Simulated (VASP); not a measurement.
# SrHfAs2: energy above the lowest point against volume scale, fitted and tested on a withheld row

System: SrHfAs2, 1 Hf, 1 Sr and 2 As in the cell, space group R-3m. It takes the structure of a Materials Project entry for SrHfN2 (space group 166 there), with some of its atoms replaced by other elements, volume scaled by an estimate. From the study “SrHfAs2 with PBE + D3: from relaxation to properties”.

Method: PBE with D3; plane waves and PAW (Hf_pv, Sr_sv, As); invented cell (VASP 6.6.1). Settings shared by all rows: PAW datasets (Hf_pv, Sr_sv, As), PAW release PBE 64, 7×7×7 k-mesh, ENCUT 400 eV, ISMEAR 0, SIGMA 0.05 eV. The other levels ran on the cell relaxed with PBE + D3, and without spin-orbit coupling unless named. Spin-orbit coupling is left out, and with elements this heavy it would split and shift bands near the Fermi level. The k-sampling is coarse for a metal, so the Fermi level, pressures and the shape of the cell carry errors. All values are for a static lattice at zero temperature.

Computed values, one withheld:

```csv
volume scale,energy above the lowest point (meV/atom)
0.94,23.61
0.96,?
0.98,2.57
1,0.00
1.02,2.05
1.04,8.26
1.06,18.24
```

What energy above the lowest point should the row at volume scale = 0.96 hold? Fit a suitable law to the other rows.

**Law.** Energy against volume follows the Birch–Murnaghan form, which is a polynomial in the Eulerian strain: third order, a cubic in t = (V/1)^(−2/3) − 1. In symbols, E = c0 + c1 t + c2 t² + c3 t³, with energy above the lowest point in meV/atom.

**Fit.** Least squares on 6 rows gives c0 = 9.3014e-4, c1 = 13.6753, c2 = 12953.4 and c3 = 809.018.

```csv
volume scale,t,computed,fit,computed − fit
0.94,0.042113,23.61,23.610,0.000
0.98,0.01356,2.57,2.570,0.000
1,0,0.00,0.001,-0.001
1.02,-0.013115,2.05,2.048,0.002
1.04,-0.025808,8.26,8.262,-0.002
1.06,-0.038101,18.24,18.240,0.000
```

The slope vanishes at t = -5.28e-4, so the minimum lies at V = 1 × (1 + t)^(−3/2) = 1.001.

Shape and fractional positions are held, so this modulus can lie above that of a cell free to relax.

**Prediction.** At volume scale = 0.96, t = 0.027588, so the law predicts 10.254 meV/atom. The computed value is 10.26 meV/atom, within one unit of its last digit of the prediction. The row lies between fitted rows, so this is an interpolation. The miss is of the size of the rounding of the printed values.

Wall times in the study that this comes from, which may hold more runs than are used here (VASP, SCF, PBE with dispersion, SrHfAs2, 4 atoms, k-mesh 7×7×7, cutoff 400 eV): 7 runs, 2.1 to 3.7 min each, on 2 MPI ranks of AMD EPYC 7R43 (Zen 3), shared host.

[Lines on the potential files, build, host, timing and source positions are cut from VASP's logs without a mark.]

[Logs are printed without paths, hosts, clocks, repeated set-up lines and the standing remarks that a program may print on its own settings, such as how far it seeks lower states.]

[Hosts, paths, dates, database ids (printed as entryN), source tags and the programs' standing remarks are cut or masked in the printed files.]

[A measured line is paired with the nearest computed mode of its activity, which favours agreement.]

[In band tables of VASP the shares of atoms and orbitals are scaled to a sum of 1 inside the atoms' spheres.]
